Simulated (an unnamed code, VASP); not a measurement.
**AlAs (F-43m) in two plane-wave programs**

Aim: how closely do two programs agree when they are given the same cell, functional and k mesh? The cell is taken from a series of runs on this material, whose earlier steps may have relaxed, scaled, displaced or heated it; both programs get it as it stands.

Program: the unnamed code. Level of theory: plane waves, with VASP 6.6.1 beside it; HSE06. Results are calculated unless marked as measured.

### 1. Set-up

Symmetry: F-43m, No. 216, cubic system. Conventional cell: a = 5.675 Å, b = 5.675 Å, c = 5.675 Å, α = 90.00°, β = 90.00°, γ = 90.00°. Al has 4 As at 2.46 Å nearest. Nearest to As lie 4 Al at 2.46 Å. Farther neighbours are not listed.

### 2. VASP: single point, HSE06

A single point takes one fixed geometry, so differences don't come from the geometry; what else differs is listed under the comparison.

Lines of VASP's logs that name or quote its potential files are left out.

The run reads the wave functions of an earlier VASP run, which isn't shown here.

File INCAR:

```
SYSTEM = AlAs
PREC = Accurate
ENCUT = 400
EDIFF = 1E-06
NELM = 100
ISMEAR = -1
SIGMA = 0.01
LREAL = .FALSE.
ALGO = Normal
LHFCALC = .TRUE.
AEXX = 0.25
GGA = PE
HFSCREEN = 0.208
LASPH = .TRUE.
NBANDS = 10
PRECFOCK = Fast
LORBIT = 11
LWAVE = .FALSE.
LCHARG = .FALSE.
KPAR = 8
ISIF = 2
```

File POSCAR:

```
AlAs
1.0
    0.0000000000      2.8373087722      2.8373087722
    2.8373087722      0.0000000000      2.8373087722
    2.8373087722      2.8373087722      0.0000000000
Al As
1 1
Direct
    0.0000000000      0.0000000000      0.0000000000
    0.2500000000      0.2500000000      0.2500000000
```

File KPOINTS:

```
Automatic mesh
0
Gamma
6 6 6
0 0 0
```

PAW data sets: Al and As (PBE family, release 64).

The run is started by

```bash
mpirun -np 8 vasp_std
```

Numbers of over 12 decimals in the logs are rounded to 6 here.

Output:

```text
[banner, memory and clock lines left out]
running    8 mpi-ranks, on    1 nodes
 distrk:  each k-point on    1 cores,    8 groups
 distr:  one band on    1 cores,    1 groups

 POSCAR found type information on POSCAR AlAs
 POSCAR found :  2 types and       2 ions
|                                                                             |
|           W    W    AA    RRRRR   N    N  II  N    N   GGGG   !!!           |
|           W    W   A  A   R    R  NN   N  II  NN   N  G    G  !!!           |
|           W    W  A    A  R    R  N N  N  II  N N  N  G       !!!           |
|           W WW W  AAAAAA  RRRRR   N  N N  II  N  N N  G  GGG   !            |
|           WW  WW  A    A  R   R   N   NN  II  N   NN  G    G                |
|           W    W  A    A  R    R  N    N  II  N    N   GGGG   !!!           |
|                                                                             |
|     For optimal performance we recommend to set                             |
|       NCORE = 2 up to number-of-cores-per-socket                            |
|     NCORE specifies how many cores store one orbital (NPAR=cpu/NCORE).      |
|     This setting can greatly improve the performance of VASP for DFT.       |
|     The default, NCORE=1 might be grossly inefficient on modern             |
|     multi-core architectures or massively parallel machines. Do your        |
|     Unfortunately you need to use the default for GW and RPA                |
|     calculations (for HF NCORE is supported but not extensively tested      |
|     yet).                                                                   |
|                                                                             |

 LDA part: xc-table for (Slater+PW92), standard interpolation
 found WAVECAR, reading the header
 POSCAR, INCAR and KPOINTS ok, starting setup
 FFT: planning ... GRIDC
 FFT: planning ... GRID_SOFT
 FFT: planning ... GRID
 reading WAVECAR
 the WAVECAR file was read successfully
 initial charge from wavefunction
 entering main loop
       N       E                     dE             d eps       ncg     rms          rms(c)
DAV:   1    -0.109626006564E+02   -0.10963E+02   -0.72944E-01   412   0.503E+00    0.896E+00
DAV:   2    -0.109659203107E+02   -0.33197E-02   -0.77386E-03   364   0.567E-01    0.580E+00
DAV:   3    -0.109649457120E+02    0.97460E-03   -0.40795E-04   380   0.127E-01    0.349E+00
DAV:   4    -0.109645931407E+02    0.35257E-03   -0.13430E-04   346   0.612E-02    0.204E+00
DAV:   5    -0.109644715479E+02    0.12159E-03   -0.41343E-05   344   0.347E-02    0.117E+00
DAV:   6    -0.109644313141E+02    0.40234E-04   -0.11594E-05   358   0.196E-02    0.673E-01
DAV:   7    -0.109644178818E+02    0.13432E-04   -0.37133E-06   342   0.115E-02    0.385E-01
DAV:   8    -0.109644134227E+02    0.44591E-05   -0.12222E-06   218   0.695E-03    0.224E-01
DAV:   9    -0.109644124835E+02    0.93919E-06   -0.63453E-07   188   0.525E-03
   1 F= -.10964412E+02 E0= -.10964412E+02  d E =-.223338E-13
```

Hardware: 8 MPI ranks of Intel Xeon 6975P-C (Granite Rapids), shared host.

From OUTCAR (step 2):

```text
ion  position               nearest neighbor table
   1  0.000  0.000  0.000-   2 2.46   2 2.46   2 2.46   2 2.46
   2  0.250  0.250  0.250-   1 2.46   1 2.46   1 2.46   1 2.46

  LATTYP: Found a face centered cubic cell.
 ALAT       =     5.6746175444

 Subroutine GETGRP returns: Found 24 space group operations
 (whereof 24 operations were pure point group operations)

The static configuration has the point symmetry T_d .

 Found     16 irreducible k-points:

   k-points           NKPTS =     16   k-points in BZ     NKDIM =    216   number of bands    NBANDS=     10

   dimension x,y,z NGX =    28 NGY =   28 NGZ =   28
   dimension x,y,z NGXF=    56 NGYF=   56 NGZF=   56

   ENCUT  =  400.0 eV  29.40 Ry    5.42 a.u.   6.54  6.54  6.54*2*pi/ulx,y,z

   NELECT =       8.0000    total number of electrons

 k-points in reciprocal lattice and weights: Automatic mesh
   0.00000000  0.00000000  0.00000000       0.005
   0.16666667  0.00000000  0.00000000       0.037
   0.33333333  0.00000000  0.00000000       0.037
   0.50000000  0.00000000  0.00000000       0.019
   0.16666667  0.16666667  0.00000000       0.028
   0.33333333  0.16666667  0.00000000       0.111
   0.50000000  0.16666667  0.00000000       0.111
  -0.33333333  0.16666667  0.00000000       0.111
  -0.16666667  0.16666667  0.00000000       0.056
[...]
-0.33333333  0.33333333  0.16666667       0.111
  -0.33333333  0.50000000  0.16666667       0.056

  exchange ACFDT corr.  =         0.00000000  see jH, gK, PRB 81, 115126

 average (electrostatic) potential at core
       1 -72.3800       2 -45.9192

 E-fermi :   3.6345

 k-point     1 :       0.0000    0.0000    0.0000
  band No.  band energies     occupation
      1      -9.6685      2.00000
      2       3.3689      2.00000
      3       3.3689      2.00000
      4       3.3689      2.00000
      5       6.2359      0.00000
      6       8.5019      0.00000
      7       8.5019      0.00000
      8       8.5019      0.00000
      9      13.2104      0.00000
    ...

 k-point     2 :       0.1667    0.0000    0.0000
  band No.  band energies     occupation
      1      -9.3709      2.00000
      2       1.1648      2.00000
      3       3.0889      2.00000
      4       3.0889      2.00000
      5       6.9969      0.00000
      6       8.9678      0.00000
      7       8.9678      0.00000
      8       9.4387      0.00000
      9      12.6004      0.00000
    ...

 k-point     3 :       0.3333    0.0000    0.0000
  band No.  band energies     occupation
      1      -8.6150      2.00000
      2      -1.5049      2.00000
      3       2.6519      2.00000
      4       2.6519      2.00000
      5       6.5001      0.00000
      6       9.1068      0.00000
      7       9.1068      0.00000
      8      11.8542      0.00000
      9      13.4722      0.00000
    ...

  Total        0.0210412      0.0210412      0.0210412      0.0000000      0.0000000     -0.0000000
  in kB        0.7379561      0.7379561      0.7379561      0.0000000      0.0000000     -0.0000000
  external PRESSURE =       0.7379561 kB  Pullay stress =       0.0000000 kB

  energy-cutoff  :      400.00
  volume of cell :       45.68
      direct lattice vectors                 reciprocal lattice vectors
     0.000000000  2.837308772  2.837308772    -0.176223330  0.176223330  0.176223330
     2.837308772  0.000000000  2.837308772     0.176223330 -0.176223330  0.176223330
     2.837308772  2.837308772  0.000000000     0.176223330  0.176223330 -0.176223330

 POSITION                                       TOTAL-FORCE (eV/Angst)
 -----------------------------------------------------------------------------------
      0.00000      0.00000      0.00000        -0.000000     -0.000000     -0.000000
      1.41865      1.41865      1.41865         0.000000      0.000000      0.000000
 -----------------------------------------------------------------------------------
    total drift:                                0.000000     -0.000001     -0.000000

  FREE ENERGIE OF THE ION-ELECTRON SYSTEM (eV)
  ---------------------------------------------------
  free  energy   TOTEN  =       -10.9644124835 eV

  energy  without entropy=      -10.9644124835  energy(sigma->0) =      -10.96441248

 total charge
# of ion       s       p       d       tot
------------------------------------------
    1        0.457   0.381   0.000   0.838
    2        1.206   1.723   0.025   2.954
--------------------------------------------------
tot          1.663   2.104   0.025   3.792

[... 3 further parts left out ...]
```

The gap is read on the k-mesh alone, so it is an upper bound where the band edges lie off the mesh.

### 3. The unnamed code: single point, HSE06

The unnamed code runs on its PAW soft_1 files.

The same cell, functional, mesh and smearing now go to the unnamed code.

File input.yaml:

```yaml
crystal:
  lattice:
    - [0.0, 2.8373087722, 2.8373087722]
    - [2.8373087722, 0.0, 2.8373087722]
    - [2.8373087722, 2.8373087722, 0.0]
  atoms:
    - { symbol: Al, position: [0.0, 0.0, 0.0] }
    - { symbol: As, position: [0.25, 0.25, 0.25] }
basis:
  ecutwfc: 420
  xc_grid: 2
hamiltonian:
  xc: hse06
  pseudopotentials: { kind: paw, paw: { folder: soft_1 } }
kpoints:
  mp_grid: { grid: [6, 6, 6] }
scf:
  occupations: { method: fermi_dirac, width: 0.01 }
  max_iter: 150
output:
  forces: true
  stress: true
checkpoint:
  write: "../hse06.run"
  compress: false
  write_wavefunctions: false
  write_every: 100000
```

The run is started by

```bash
dft run input.yaml --threads 4 --pin off --max-ram 15073MiB --backend cpu --events-out ev --progress --plain --runs-dir out
```

Output:

```text
Warning: output.stress: scf.convergence.dr2_threshold = 1e-7 eV (the SCF's general default) is looser than the 2e-10 eV advised for a printed stress (1e-10 eV for each atom of the cell: 2). What an SCF threshold leaves in a stress goes as its square root, and in the free energy as the threshold itself, and one threshold admits the most on a small cell: [figures from the program's tests cut] Set scf.convergence.dr2_threshold to 2e-10 eV or tighter. The threshold is an SCF's pass mark: one that does not reach it within its budget of iterations ends unconverged, or closes short of it on a stop that the run arms, and scf.convergence.dr2_threshold's page says what that costs each kind of run
Warning: output.stress: scf.exx.energy_threshold = 1e-6 eV is looser than the 2e-8 eV advised for a stress under a hybrid functional (1e-8 eV for each atom of the cell: 2). Every SCF of the exchange loop can meet its threshold on dr2 while the loop round them stops early: no threshold on dr2 bounds what that leaves in the stress. Set scf.exx.energy_threshold to 2e-8 eV or tighter. The threshold is the loop's pass mark: a loop that does not reach it within its budget of cycles ends unconverged, and scf.exx.energy_threshold's page has the law
Engine: dft, x86_64-unknown-linux-gnu
Pseudopotentials: kind: paw
Pseudopotential: Al, paw, valence charge 3, recommended cutoff 420 eV (normal), soft_1/Al.paw
Pseudopotential: As, paw, valence charge 15, recommended cutoff 420 eV (normal), soft_1/As.paw
Functional definition: HSE06
  parameter a = 0.25
  parameter omega = 0.11/bohr
  exchange = pbe_x - a*pbe_x_sr(omega) + a*exact_x_sr(omega)
  correlation = pbe_c
Crystal: 2 atoms, lattice volume = 45.682 Å³
Basis set: ecut = 420 eV, 893 PW (Γ), exchange–correlation on 54×54×54 points (8 copies of the dense FFT grid, shifted against one another)
Bands: 13, of which v1, the nominal top of the filled ones, is band 9 counted from 1 (8 counted from 0)
Symmetry: 24 space group operations
Space group: F-43m (ITA 216), of the structure as read, at distance tolerance 3.6e-5 Å
k-points: 16 of 216 (time reversal used)
Non-local potential: Al, projectors of the file, l = 0: 2, l = 1: 2, l = 2: 1
Non-local potential: As, projectors of the file, l = 0: 2, l = 1: 2, l = 2: 3, l = 3: 1
PAW form: soft (Blöchl's): semilocal exchange-correlation on the pseudo side does not see the compensation charge
PAW frozen core: Al, regenerated for the run's functional, and the local potential with it (the file was generated under x = pbe(κ = 0.804, μ = 0.219515), c = pbe(β = 0.066725))
PAW frozen core: As, regenerated for the run's functional, and the local potential with it (the file was generated under x = pbe(κ = 0.804, μ = 0.219515), c = pbe(β = 0.066725))
PAW one-centre angular grid: Al, 110 points (default); XC on 64 Gauss nodes
PAW one-centre angular grid: As, 590 points (default); XC on 64 Gauss nodes
Initial density: superposition of atomic densities (chi_scale 0.1, normalization cell, long waves kept (reshape's long-wave potential 0.00 eV rms))
Initial wavefunctions: pseudopotential atomic-orbital guess
Functional: x = pbe(κ = 0.804, μ = 0.219515), c = pbe(β = 0.066725), warm-up for x = pbe(κ = 0.804, μ = 0.219515) + 0.25 (exact − pbe) at short range (hse, ω = 0.207870 Å⁻¹), c = pbe(β = 0.066725); HSE06 as pw.x's `hse` composes it (authors' and Libxc's form: `xc: wpbeh`)
SCF iter   1: F=—  HF=-5394.708862 eV  |F-HF|=—  |Δ(HF+E_count)|=         —  Δρ=3.62e-2  dr2=6.69e-1  ethr=1.00e-1  ⟨swp⟩=5.2  Hψ=623  notcnv=0
preconditioner: auto → none  [insulator: Δε(μ)=1.812 eV  Ē_g=10.065 eV  σ=0.010 eV  W_gap=1.00  n_scr=14 (ndim 8)  ℏωp=15.5 eV  f_vac=0.000  D(μ)=0.00/eV (n_scr^D=0)]
SCF iter   2: F=—  HF=-5394.612779 eV  |F-HF|=—  |Δ(HF+E_count)|=   9.61e-2  Δρ=1.68e-2  dr2=9.68e-2  ethr=3.72e-3  ⟨swp⟩=3.4  Hψ=506  notcnv=0
iter 3 solved again at ethr=3.86e-5 eV; its pass at ethr=5.38e-4 eV (dr2=6.95e-3 eV) is discarded
SCF iter   3: F=—  HF=-5394.604206 eV  |F-HF|=—  |Δ(HF+E_count)|=   8.57e-3  Δρ=3.73e-3  dr2=7.15e-3  ethr=3.86e-5  ⟨swp⟩=4.0  Hψ=1008  notcnv=0  defer=3
SCF iter   4: F=-5394.602321 eV  HF=-5394.602349 eV  |F-HF|=2.80e-5  |Δ(HF+E_count)|=   1.86e-3  Δρ=7.30e-4  dr2=1.44e-4  ethr=3.86e-5  ⟨swp⟩=3.6  Hψ=609  notcnv=0  defer=1
SCF 1 stopped early in 4 iterations: F = -5394.602321 eV  dr2 = 1.44e-4
  greatest PAW one-centre occupation: 0.999 electrons in one spin orbital (limit 2), on the As atom at site 1 (counted from 0), in its partial waves of l = 2
Initial density: handed on by an earlier stage of this run
Initial wavefunctions: those handed on with the density
Functional: x = pbe(κ = 0.804, μ = 0.219515) + 0.25 (exact − pbe) at short range (hse, ω = 0.207870 Å⁻¹), c = pbe(β = 0.066725); HSE06 as pw.x's `hse` composes it (authors' and Libxc's form: `xc: wpbeh`)
Exchange kernel: α = 0.2500, screened, ω = 0.2079 Å⁻¹, Wigner–Seitz truncation, v(0) = 1046.6472 eV·Å³, q-mesh 6×6×6, nearest image of the exchange supercell L = 24.08 Å, pair-density grid 15×15×15, without the augmentation charges, whose exchange is taken in its separable form by FFT convolution over the k-point mesh (sized by the pseudopotential files, 24×24×24 at the most), smooth part of the exact exchange by density-matrix convolution
Frozen-core exchange: fock
SCF iter   1: F=—  HF=-5396.337880 eV  |F-HF|=—  |Δ(HF+E_count)|=         —  Δρ=4.42e-3  dr2=5.65e-3  ethr=8.02e-6  ⟨swp⟩=5.8  Hψ=921  notcnv=0
preconditioner: auto → none  [insulator: Δε(μ)=2.067 eV  Ē_g=11.215 eV  σ=0.010 eV  W_gap=1.00  n_scr=14 (ndim 8)  ℏωp=15.5 eV  f_vac=0.003  D(μ)=0.00/eV (n_scr^D=0)]
SCF iter   2: F=—  HF=-5396.330964 eV  |F-HF|=—  |Δ(HF+E_count)|=   6.92e-3  Δρ=2.21e-3  dr2=1.48e-3  ethr=8.02e-6  ⟨swp⟩=4.0  Hψ=736  notcnv=0
SCF iter   3: F=—  HF=-5396.330707 eV  |F-HF|=—  |Δ(HF+E_count)|=   2.57e-4  Δρ=4.73e-4  dr2=3.33e-4  ethr=5.37e-6  ⟨swp⟩=2.4  Hψ=423  notcnv=0  defer=1
SCF iter   4: F=—  HF=-5396.334763 eV  |F-HF|=—  |Δ(HF+E_count)|=   4.06e-3  Δρ=3.95e-4  dr2=3.66e-5  ethr=1.98e-7  ⟨swp⟩=4.3  Hψ=776  notcnv=0
SCF iter   5: F=—  HF=-5396.334733 eV  |F-HF|=—  |Δ(HF+E_count)|=   2.97e-5  Δρ=2.48e-5  dr2=5.33e-6  ethr=1.91e-7  ⟨swp⟩=3.0  Hψ=457  notcnv=0
SCF iter   6: F=-5396.334782 eV  HF=-5396.334783 eV  |F-HF|=4.50e-7  |Δ(HF+E_count)|=   4.95e-5  Δρ=5.21e-5  dr2=9.08e-7  ethr=7.47e-10  ⟨swp⟩=5.1  Hψ=784  notcnv=0  defer=1
SCF 2 stopped early in 6 iterations: F = -5396.334782 eV  dr2 = 9.08e-7
hybrid outer 1: dexx = +4.796e-3 eV, tail = 3.22e-5 eV
Exchange kernel: α = 0.2500, screened, ω = 0.2079 Å⁻¹, Wigner–Seitz truncation, v(0) = 1046.6472 eV·Å³, q-mesh 6×6×6, nearest image of the exchange supercell L = 24.08 Å, pair-density grid 15×15×15, without the augmentation charges, whose exchange is taken in its separable form by FFT convolution over the k-point mesh (sized by the pseudopotential files, 24×24×24 at the most), smooth part of the exact exchange by density-matrix convolution
Frozen-core exchange: fock
SCF iter   1: F=—  HF=-5396.335049 eV  |F-HF|=—  |Δ(HF+E_count)|=         —  Δρ=5.75e-5  dr2=5.48e-7  ethr=8.93e-7  ⟨swp⟩=3.1  Hψ=441  notcnv=0
preconditioner: auto → none  [insulator: Δε(μ)=2.091 eV  Ē_g=11.215 eV  σ=0.010 eV  W_gap=1.00  n_scr=14 (ndim 8)  ℏωp=15.5 eV  f_vac=0.007  D(μ)=0.00/eV (n_scr^D=0)]
SCF iter   2: F=—  HF=-5396.335049 eV  |F-HF|=—  |Δ(HF+E_count)|=   2.34e-7  Δρ=1.82e-5  dr2=9.57e-8  ethr=2.87e-9  ⟨swp⟩=4.0  Hψ=644  notcnv=0
SCF iter   3: F=—  HF=-5396.335049 eV  |F-HF|=—  |Δ(HF+E_count)|=   2.72e-8  Δρ=5.38e-6  dr2=3.79e-8  ethr=3.56e-10  ⟨swp⟩=4.0  Hψ=565  notcnv=0
SCF iter   4: F=-5396.335050 eV  HF=-5396.335050 eV  |F-HF|=6.70e-9  |Δ(HF+E_count)|=   2.18e-7  Δρ=4.18e-6  dr2=3.70e-9  ethr=6.01e-11  ⟨swp⟩=4.4  Hψ=633  notcnv=0  defer=1
SCF 3 converged in 4 iterations: F = -5396.335050 eV  dr2 = 3.70e-9
  Residual-converged pass: ⟨swp⟩=2.5  Hψ=380  notcnv=0  max |occ|·‖R‖ = 2.4e-6 eV (tolerance 2.4e-6 eV)  dr2=3.70e-9  dr2_onsite=6.64e-9  max |Δocc| = 0.0e0
hybrid outer 2: dexx = +3.156e-7 eV, tail = 2.75e-8 eV, Δε = 2.98e-3 eV (about 1.61e-4 eV left of the loop's levels)
hybrid SCF converged: 2 outer / 10 inner (+4 warm-up), last move |dexx| = 3.16e-7 eV, tail = 2.75e-8 eV
Stability not checked: this state was not tested for a lower state beside it, because the functional holds exact exchange (a hybrid, or Hartree-Fock), whose exchange loop this test does not read (fock_operator; see scf.lower_state_search)
Free energy (F): -5396.335050 eV
Frozen-core exchange: fock
Harris-Foulkes:  -5396.335050 eV  (|F-HF|=6.70e-9)
Internal energy: -5396.335050 eV  (E = F + TS)
E sigma→0 (E₀):  -5396.335050 eV
Fermi energy:    6.637363 eV
--- Per-component energies (eV) ---
  E_band       = -317.514930
  E_kinetic    = 120.340849
  E_local      = -2385.299680  (includes V_loc(G=0)·N_el)
  E_nonlocal   = -385.120111
  E_hartree    = 1298.517215
  E_xc         = -88.286801
  E_vxc        = -83.694126  (∫ρ·V_xc dr)
  E_exx        = -64.939218  (= α·E_x^exact, valence–valence)
  E_paw        = -2437.952292  (= ΣΔE_a)
  E_vpaw       = -50.897086  (= ΣTr[D̂ρ^β])
  E_aug_tail   = -0.000007  (compensation charges beyond the density's cutoff)
  E_ewald      = -1452.789919
  E_core_change = -0.805085  (= ΣΔE_core)
  E_smearing   = -0.000000  (= −TS)
  E_closure    = -0.000001  (closes the sum)
  Σ components = -5396.335050   (vs F -5396.335050, Δ=0.00e0)
--- Forces (eV/Å), atoms counted from 1 ---
  atom   1  Al     0.00000000    -0.00000000     0.00000000
  atom   2  As     0.00000000    -0.00000000    -0.00000000
  max |Σ_I F_I| component: 1.30e-16 eV/Å
--- Stress (GPa, compression-positive) ---
        0.293647      -0.000000      -0.000000
       -0.000000       0.293647       0.000000
       -0.000000       0.000000       0.293647
  P = ⅓ Tr σ = 0.2936 GPa (2.936 kbar)
--- Band table (eV; the first three rows and the last of 16) ---
  k-point 0: bands = ["-32.1725", "-32.1725", "-32.1725", "-32.1617", "-32.1617", "-7.4143", "5.5916", "5.5916", "5.5916", "8.4830"]
  k-point 1: bands = ["-32.1724", "-32.1723", "-32.1723", "-32.1616", "-32.1616", "-7.1173", "3.3948", "5.3131", "5.3131", "9.2385"]
  k-point 2: bands = ["-32.1722", "-32.1719", "-32.1719", "-32.1615", "-32.1615", "-6.3627", "0.7289", "4.8780", "4.8780", "8.7387"]
  k-point 15: bands = ["-32.1725", "-32.1713", "-32.1708", "-32.1618", "-32.1611", "-5.1888", "-0.0716", "2.4288", "2.7168", "9.4921"]
  guard bands above this table: 3 of the run's 13 bands. The solve was not asked for them (output.publish_guard_bands: true or output.eigenvalues: true publishes all)
```

The job ended after 8.5 s (4 threads of Intel Xeon Platinum 8488C (Sapphire Rapids), shared host; peak memory 1.3 GiB).

The run ends at a pressure of 0.29 GPa.

### 4. Side by side

Known differences besides the potentials themselves: exact exchange at q = 0 is treated differently, which shows on coarse meshes; VASP keeps PBE cores, the unnamed code makes them for the functional; the data sets hold 18 valence electrons in the unnamed code (on its PAW soft_1 files) and 8 in VASP; the cutoff is 420 eV in the unnamed code and 400 eV in VASP; VASP takes a coarser grid for exact exchange (PRECFOCK = Fast). Total energies have different zeros and are not compared.

Both answers:

```
              quantity  unnamed  VASP  difference
        pressure (GPa)    0.29   0.07       +0.22
gap on the k mesh (eV)   2.091  2.100      -0.008
```

A gap on the mesh is an upper bound, since the band edges may lie between its points.

### 5. Outcome

| Property | Result |
| --- | --- |
| difference in gap on the k mesh (single point, HSE06) | -0.0083 eV |

**Reading.** The difference in gap on the k mesh is -0.0083 eV (single point, HSE06), within the 0.08 eV picked in this series as the mark of a large difference. The data sets hold unlike numbers of valence electrons (18 in the unnamed code and 8 in VASP), so part of the differences may come from the potentials. How closely two codes agree says nothing of how well the functional describes the real material.

[Lines on the potential files, build, host, timing and source positions are cut from VASP's logs without a mark.]

[Logs are printed without paths, hosts, clocks, repeated set-up lines and the standing remarks that a program may print on its own settings, such as how far it seeks lower states.]

[Hosts, paths, dates, database ids (printed as entryN), source tags and the programs' standing remarks are cut or masked in the printed files.]

[VASP runs that did not converge can be left out without a line of their own.]
